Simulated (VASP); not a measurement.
# MnRh (Pm-3m) in VASP: notebook, part 2 of 2

VASP 6.6.1. Earlier steps stand in the parts before.

## (4) Single point, PBEsol (15.83 Å³/atom)

This run uses another cell than the first one, of 15.83 Å³/atom.

Input file INCAR:

```
SYSTEM = MnRh
PREC = Accurate
ENCUT = 520
EDIFF = 1E-6
ISMEAR = 0
SIGMA = 0.15
LREAL = .False.
LASPH = .True.
NELM = 100
ALGO = Normal
ISIF = 2
LWAVE = .False.
LCHARG = .False.
GGA = PS
NBANDS = 21
```

Input file KPOINTS:

```
regular mesh
0
Gamma
  16 16 16
  0 0 0
```

Input file POSCAR:

```
MnRh
1.0
    3.1636511768      0.0000000000      0.0000000000
    0.0000000000      3.1636511768      0.0000000000
    0.0000000000      0.0000000000      3.1636511768
Mn Rh
1 1
Direct
    0.0000000000      0.0000000000      0.0000000000
    0.5000000000      0.5000000000      0.5000000000
```

Potentials or basis: VASP PAW PBE potentials, release 64 (Mn_pv, Rh_pv).

Command:

```bash
> cat potpaw_PBE.64/Mn_pv/POTCAR potpaw_PBE.64/Rh_pv/POTCAR > POTCAR
> mpirun -np 1 vasp_std > vasp.out
```

OUTCAR:

```text
SYSTEM = MnRh
   PREC = Accurate
   ENCUT = 520
   EDIFF = 1E-6
   ISMEAR = 0
   LREAL = .False.
   LASPH = .True.
   NELM = 100
   ISIF = 2
   GGA = PS

 ion  position               nearest neighbor table
   1  0.000  0.000  0.000-   2 2.74   2 2.74   2 2.74   2 2.74   2 2.74   2 2.74   2 2.74   2 2.74

   2  0.500  0.500  0.500-   1 2.74   1 2.74   1 2.74   1 2.74   1 2.74   1 2.74   1 2.74   1 2.74

  LATTYP: Found a simple cubic cell.
 ALAT       =     3.1636511768

  Lattice vectors:

 A1 = (   3.1636511768,   0.0000000000,   0.0000000000)
 A2 = (   0.0000000000,   3.1636511768,   0.0000000000)
 A3 = (   0.0000000000,   0.0000000000,   3.1636511768)

Analysis of symmetry for initial positions (statically):
=====================================================================
 Subroutine PRICEL returns:
 Original cell was already a primitive cell.

 Routine SETGRP: Setting up the symmetry group for a
 simple cubic supercell.

 Subroutine GETGRP returns: Found 48 space group operations
 (whereof 48 operations were pure point group operations)
 out of a pool of 48 trial point group operations.

The static configuration has the point symmetry O_h .

Analysis of symmetry for dynamics (positions and initial velocities):
=====================================================================
 Subroutine PRICEL returns:
 Original cell was already a primitive cell.

 Routine SETGRP: Setting up the symmetry group for a
 simple cubic supercell.

 Subroutine GETGRP returns: Found 48 space group operations
 (whereof 48 operations were pure point group operations)
 out of a pool of 48 trial point group operations.

The dynamic configuration has the point symmetry O_h .

 Subroutine INISYM returns: Found 48 space group operations
 (whereof 48 operations are pure point group operations),
 and found     1 'primitive' translations

----------------------------------------------------------------------------------------

                                     Primitive cell

  volume of cell :      31.6640

  direct lattice vectors                    reciprocal lattice vectors
     3.163651177  0.000000000  0.000000000     0.316090474  0.000000000  0.000000000
     0.000000000  3.163651177  0.000000000     0.000000000  0.316090474  0.000000000
     0.000000000  0.000000000  3.163651177     0.000000000  0.000000000  0.316090474

  length of vectors
     3.163651177  3.163651177  3.163651177     0.316090474  0.316090474  0.316090474

  position of ions in fractional coordinates (direct lattice)
     0.000000000  0.000000000  0.000000000
     0.500000000  0.500000000  0.500000000

  ion indices of the primitive-cell ions
   primitive index   ion index
                 1           1
                 2           2

----------------------------------------------------------------------------------------

 KPOINTS: regular mesh

Automatic generation of k-mesh.
 Grid dimensions read from file:
 generate k-points for:   16   16   16

 Generating k-lattice:

  Cartesian coordinates                     Fractional coordinates (reciprocal lattice)
     0.019755655  0.000000000  0.000000000     0.062500000  0.000000000  0.000000000
     0.000000000  0.019755655  0.000000000     0.000000000  0.062500000  0.000000000
     0.000000000  0.000000000  0.019755655     0.000000000  0.000000000  0.062500000

  Length of vectors
     0.019755655  0.019755655  0.019755655

  Shift w.r.t. Gamma in fractional coordinates (k-lattice)
     0.000000000  0.000000000  0.000000000

 Subroutine IBZKPT returns following result:
 ===========================================

 Found    165 irreducible k-points:

 Following reciprocal coordinates:
            Coordinates               Weight
  0.000000  0.000000  0.000000      1.000000
  0.062500  0.000000  0.000000      6.000000
  0.125000  0.000000  0.000000      6.000000
  0.187500  0.000000  0.000000      6.000000
  0.250000  0.000000  0.000000      6.000000
  0.312500  0.000000  0.000000      6.000000
[... 16 lines left out ...]
  0.437500  0.125000  0.000000     24.000000
  0.500000  0.125000  0.000000     12.000000
 [... further k-points ...]
   k-points           NKPTS =    165   k-points in BZ     NKDIM =    165   number of bands    NBANDS=     21
   number of dos      NEDOS =    301   number of ions     NIONS =      2
   total plane-waves  NPLWV =  13824
   dimension x,y,z NGX =    24 NGY =   24 NGZ =   24
   dimension x,y,z NGXF=    48 NGYF=   48 NGZF=   48
   ions per type =               1   1
   NGX,Y,Z   is equivalent  to a cutoff of  12.61, 12.61, 12.61 a.u.
   NGXF,Y,Z  is equivalent  to a cutoff of  25.22, 25.22, 25.22 a.u.
 SYSTEM =  MnRh
   PREC   = accura    normal or accurate (medium, high low for compatibility)
   ISTART =      0    job   : 0-new  1-cont  2-samecut
   ICHARG =      2    charge: 1-file 2-atom 10-const
   ISPIN  =      1    spin polarized calculation?
   LNONCOLLINEAR =      F non collinear calculations
   LSORBIT =      F    spin-orbit coupling
   LASPH  =      T    aspherical Exc in radial PAW
   ENCUT  =  520.0 eV  38.22 Ry    6.18 a.u.   5.88  5.88  5.88*2*pi/ulx,y,z
   NELM   =    100;   NELMIN=  2; NELMDL= -5     # of ELM steps
   EDIFF  = 0.1E-05   stopping-criterion for ELM
   LREAL  =      F    real-space projection
   EDIFFG = 0.1E-04   stopping-criterion for IOM
   NSW    =      0    number of steps for IOM
   IBRION =     -1    ionic relax: 0-MD 1-quasi-New 2-CG
   NFREE  =      0    steps in history (QN), initial steepest desc. (CG)
   ISIF   =      2    stress and relaxation
   ISYM   =      2    0-nonsym 1-usesym 2-fastsym
   POTIM  = 0.5000    time-step for ionic-motion
   TEBEG  =    0.0;   TEEND  =   0.0 temperature during run
   PSTRESS=    0.0 pullay stress
   NELECT =      28.0000    total number of electrons
   NUPDOWN=      -1.0000    fix difference up-down
   EMIN   =  10.00;   EMAX   =-10.00  energy-range for DOS
   EFERMI =   0.00;   METHOD = LEGACY
   ISMEAR =     0;   SIGMA  =   0.15  broadening in eV -4-tet -1-fermi 0-gaus
   EFERMI_NEDOS =   21; number of points for ismear=-14 and -15
   IALGO  =     38    algorithm
   IMIX   =      4    mixing-type and parameters
     AMIX     =   0.40;   BMIX     =  1.00
     AMIX_MAG =   1.60;   BMIX_MAG =  1.00
  volume/ion in A,a.u.               =      15.83       106.84
  Fermi-wavevector in a.u.,A,eV,Ry     =   1.571348  2.969416 33.594595  2.469133
  Thomas-Fermi vector in A             =   2.672945
   LORBIT       =      0    0 simple, 1 ext, 2 COOP (PROOUT), +10 PAW based schemes
   GGA     = PS    functional components
   LHFCALC =     F    Hartree Fock is set to
   AEXX    =    0.0000 exact exchange contribution
   IVDW    =     0    specifies the selected vdW correction
   LEPSILON=     F    determine dielectric tensor
   LRPA    =     F    only Hartree local field effects (RPA)
 non-spin polarized calculation
 Gauss-broadening in eV      SIGMA  =   0.15
  energy-cutoff  :      520.00
  volume of cell :       31.66
 maximum number of plane-waves:       876
 NGX is ok and might be reduce to    24
   NGX = 11   NGY = 11   NGZ = 11

 number of electron      27.9999981 magnetization

 Free energy of the ion-electron system (eV)
  ---------------------------------------------------
  ext. energy  EPLUGINS =         0.00000000
  ---------------------------------------------------
  free energy    TOTEN  =       -16.01728882 eV

  energy without entropy =      -15.92344251  energy(sigma->0) =      -15.97036566

 E-fermi :   7.6467     XC(G=0): -12.6486

 val. band max:        7.6466042375   @ k =   0.3750   0.3125   0.3125
 cond. band min:       7.6510605961   @ k =   0.0000   0.0000   0.0000
 fundamental gap:      0.0044563586
 Fermi energy:         7.6467095753

 k-point     1 :       0.0000    0.0000    0.0000
  band No.  band energies     occupation
      1     -40.1987      2.00000
      2     -40.1987      2.00000
      3     -40.1987      2.00000
      4     -38.4809      2.00000
      5     -38.4809      2.00000
      6     -38.4809      2.00000
[... 13 lines left out ...]
     20      15.9008      0.00000
     21      22.6521      0.00000

 k-point     2 :       0.0625    0.0000    0.0000
  band No.  band energies     occupation
      1     -40.1996      2.00000
      2     -40.1983      2.00000
      3     -40.1983      2.00000
      4     -38.4838      2.00000
      5     -38.4810      2.00000
      6     -38.4810      2.00000
[... 520 lines left out ...]
 k-point    24 :       0.5000    0.1250    0.0000
  band No.  band energies     occupation
      1     -40.2231      2.00000
      2     -40.1958      2.00000
      3     -40.1892      2.00000
      4     -38.5533      2.00000
      5     -38.4912      2.00000
      6     -38.4828      2.00000
[... 13 lines left out ...]
     20      19.9283      0.00000
     21      22.4076      0.00000

 [... further k-points ...]
[... 5 lines left out ...]
  --------------------------------------------------------------------------------------
  -------------------------------------------------------------------------------------
  Total       -7.4951484     -7.4951484     -7.4951484      0.0000000      0.0000000     -0.0000000
  in kB     -379.2495225   -379.2495225   -379.2495225      0.0000000      0.0000000     -0.0000000
  external PRESSURE =    -379.2495225 kB  Pullay stress =       0.0000000 kB

 VOLUME and BASIS-vectors are now :
 -----------------------------------------------------------------------------
  energy-cutoff  :      520.00
  volume of cell :       31.66
      direct lattice vectors                 reciprocal lattice vectors
     3.163651177  0.000000000  0.000000000     0.316090474  0.000000000  0.000000000
     0.000000000  3.163651177  0.000000000     0.000000000  0.316090474  0.000000000
     0.000000000  0.000000000  3.163651177     0.000000000  0.000000000  0.316090474

 POSITION                                       TOTAL-FORCE (eV/Angst)
 -----------------------------------------------------------------------------------
      0.00000      0.00000      0.00000         0.000000      0.000000      0.000000
      1.58183      1.58183      1.58183         0.000000      0.000000      0.000000
 -----------------------------------------------------------------------------------
    total drift:                                0.000000      0.000000     -0.000000

  FREE ENERGIE OF THE ION-ELECTRON SYSTEM (eV)
  ---------------------------------------------------
  free  energy   TOTEN  =       -16.0172888217 eV

  energy  without entropy=      -15.9234425063  energy(sigma->0) =      -15.97036566
```

OSZICAR:

```text
N       E                     dE             d eps       ncg     rms          rms(c)
DAV:   1     0.289027857633E+03    0.28903E+03   -0.17079E+04  7034   0.161E+03
DAV:   2    -0.103281493216E+02   -0.29936E+03   -0.28846E+03  7110   0.456E+02
DAV:   3    -0.193889040053E+02   -0.90608E+01   -0.88625E+01  7728   0.896E+01
DAV:   4    -0.194894492115E+02   -0.10055E+00   -0.10051E+00  7846   0.948E+00
DAV:   5    -0.194913029058E+02   -0.18537E-02   -0.18537E-02  7978   0.134E+00    0.186E+01
DAV:   6    -0.462354474053E+02   -0.26744E+02   -0.23007E+02  7077   0.138E+02    0.592E+01
DAV:   7    -0.159814234591E+02    0.30254E+02   -0.76842E+01  7475   0.657E+01    0.258E+00
DAV:   8    -0.160317657683E+02   -0.50342E-01   -0.69396E-01  7295   0.648E+00    0.195E+00
DAV:   9    -0.160250242047E+02    0.67416E-02   -0.13949E-01  7846   0.259E+00    0.151E+00
DAV:  10    -0.160178460846E+02    0.71781E-02   -0.15658E-02  7872   0.979E-01    0.491E-01
DAV:  11    -0.160174774241E+02    0.36866E-03   -0.78181E-04  7785   0.190E-01    0.242E-01
DAV:  12    -0.160172971907E+02    0.18023E-03   -0.48649E-04  8214   0.139E-01    0.747E-02
DAV:  13    -0.160172911058E+02    0.60849E-05   -0.16069E-05  7515   0.314E-02    0.232E-02
DAV:  14    -0.160172890796E+02    0.20262E-05   -0.31529E-06  4232   0.109E-02    0.769E-03
DAV:  15    -0.160172888217E+02    0.25790E-06   -0.84630E-07  3805   0.562E-03
   1 F= -.16017289E+02 E0= -.15970366E+02  d E =-.938463E-01
```

stdout:

```text
POSCAR found type information on POSCAR MnRh
 POSCAR found :  2 types and       2 ions
 scaLAPACK will be used
 -----------------------------------------------------------------------------
|                                                                             |
|                                                                             |
|     You enforced a specific xc type in the INCAR file but a different       |
|     I HOPE YOU KNOW WHAT YOU ARE DOING!                                     |
|                                                                             |
 -----------------------------------------------------------------------------

 LDA part: xc-table for (Slater+PW92), standard interpolation
 POSCAR, INCAR and KPOINTS ok, starting setup
 FFT: planning ... GRIDC
 FFT: planning ... GRID_SOFT
 FFT: planning ... GRID
 WAVECAR not read
 entering main loop
```

Wall time 98 s (1 thread of Intel Xeon 8259CL, shared host); peak memory 0.22 GiB.

What came out:

- Free energy: -16.0173 eV
- Pressure: -37.9 GPa
- Band gap on the k mesh: zero (bands 14 and 15 overlap by 0.98 eV)

Caveat: the cell stands under tension; the PAW data sets were made with another functional, which shifts forces and pressure a little; the run has no spin polarisation. Spin polarisation is off, so any magnetic state and its effect on volume and gap are missing.

## (5) Single point, PBEsol (16.66 Å³/atom)

This run uses another cell than the first one, of 16.66 Å³/atom.

Input file INCAR:

```
SYSTEM = MnRh
ALGO     = Normal         ! electronic algorithm
EDIFF    = 1E-6           ! SCF threshold, eV
ENCUT    = 520            ! plane-wave cutoff, eV
GGA      = PS             ! functional
ISIF     = 2              ! what is computed and relaxed
ISMEAR   = 0              ! smearing method
LASPH    = .True.         ! aspherical terms in the spheres
LCHARG   = .True.         ! write CHGCAR
LELF     = .True.         ! ELF
LREAL    = .False.        ! projectors in reciprocal space
LVHAR    = .True.       
LWAVE    = .False.        ! write WAVECAR
NBANDS   = 21             ! bands
NELM     = 80             ! most SCF steps
PREC     = Accurate       ! precision mode
SIGMA    = 0.15           ! smearing width, eV
```

Input file KPOINTS:

```
k-points
0
Gamma
  16 16 16
  0 0 0
```

Input file POSCAR:

```
MnRh
1.0
    3.2181906685      0.0000000000      0.0000000000
    0.0000000000      3.2181906685      0.0000000000
    0.0000000000      0.0000000000      3.2181906685
Mn Rh
1 1
Direct
    0.0000000000      0.0000000000      0.0000000000
    0.5000000000      0.5000000000      0.5000000000
```

Command:

```bash
> cat potpaw_PBE.64/Mn_pv/POTCAR potpaw_PBE.64/Rh_pv/POTCAR > POTCAR
> mpirun -np 1 vasp_std > vasp.out
```

It took 1.8 min on 1 thread of Intel Xeon 8259CL, shared host; peak memory 0.23 GiB.

Results (log left out):

* Free energy: -15.6108 eV
* Pressure: -40.1 GPa
* Band gap on the k mesh: zero (bands 14 and 15 overlap by 0.90 eV)

Levels at points of the mesh, in eV from the Fermi level:
| k point | band 12 | band 13 | band 14 | band 15 | band 16 | band 17 |
| --- | --- | --- | --- | --- | --- | --- |
| (0.00, 0.00, 0.00) | -1.62 | 0.01 | 0.01 | 0.82 | 0.82 | 0.82 |
| (0.50, 0.00, 0.00) | -1.20 | -0.87 | -0.55 | -0.55 | -0.03 | 0.84 |
| (0.50, 0.50, 0.00) | -0.18 | 0.06 | 0.35 | 0.87 | 0.87 | 1.07 |
| (0.50, 0.50, 0.50) | -1.52 | -0.16 | -0.16 | 0.38 | 0.38 | 7.17 |

Caveat: the cell stands under tension; the PAW data sets were made with another functional, which shifts forces and pressure a little; the run has no spin polarisation.

## (6) Single point, PBEsol, collinear spin, ferromagnetic start (10.00 Å³/atom)

This run uses another cell than the first one, of 10.00 Å³/atom.

Input file INCAR:

```
ALGO = Normal
EDIFF = 1E-6
ENCUT = 520
GGA = PS
ISIF = 2
ISMEAR = 0
ISPIN = 2
LASPH = T
LCHARG = T
LELF = T
LMAXMIX = 4
LORBIT = 11
LREAL = F
LVHAR = T
LWAVE = F
MAGMOM = 1.4 0.4
NBANDS = 25
NELM = 150
NUPDOWN = 1.8
PREC = Accurate
SIGMA = 0.15
```

Input file KPOINTS:

```
k-points
0
Gamma
  16 16 16
```

Input file POSCAR:

```
MnRh
1.0
    2.7143271330      0.0000000000      0.0000000000
    0.0000000000      2.7143271330      0.0000000000
    0.0000000000      0.0000000000      2.7143271330
Mn Rh
1 1
Direct
    0.0000000000      0.0000000000      0.0000000000
    0.5000000000      0.5000000000      0.5000000000
```

Potentials or basis: VASP PAW PBE potentials, release 64 (Mn_pv, Rh_pv).

Command:

```bash
> cat potpaw_PBE.64/Mn_pv/POTCAR potpaw_PBE.64/Rh_pv/POTCAR > POTCAR
> mpirun -np 1 vasp_std > vasp.out
```

It took 3.1 min on 1 thread of Intel Xeon 8259CL, shared host; peak memory 0.23 GiB.

Results (log left out):

```yaml
Free_energy: -16.0657 eV
Pressure: 98.9 GPa
Net_moment: 1.80 μB per cell
Site_moments: Mn +1.37; Rh +0.40 μB
Valence_electrons_inside_the_program's_atomic_spheres: Mn 12.33; Rh 14.40
```

Caveat: the cell stands under pressure; the PAW data sets were made with another functional, which shifts forces and pressure a little; the total moment is fixed, so each spin has its own Fermi level and the state may be an excited one.

## (7) Summary

| spin | fixed moment (μB) | cell | gap on the mesh (eV) | pressure (GPa) |
| --- | --- | --- | --- | --- |
| off | - | a = 3.048 Å, 2 atoms | none | -27.9 |
| off | - | a = 3.107 Å, 2 atoms | none | -34.1 |
| off | - | a = 3.164 Å, 2 atoms | none | -37.9 |
| off | - | a = 3.218 Å, 2 atoms | none | -40.1 |
| collinear, ferromagnetic start | 1.8 | a = 2.714 Å, 2 atoms | - | 98.9 |

Alike in all rows: task single point; level PBEsol; potentials or basis VASP PAW PBE potentials, release 64 (Mn_pv, Rh_pv); k mesh 16 × 16 × 16; cutoff (eV) 520; smearing gaussian 0.15 eV.

Caveats: the PAW data sets were made with another functional, which shifts forces and pressure a little; the cell stands under tension (at least some runs); the cell stands under pressure (at least some runs); the total moment is fixed, so each spin has its own Fermi level and the state may be an excited one (at least some runs).

Total energies depend on the potentials used, so only differences within one code and one set of settings carry meaning.
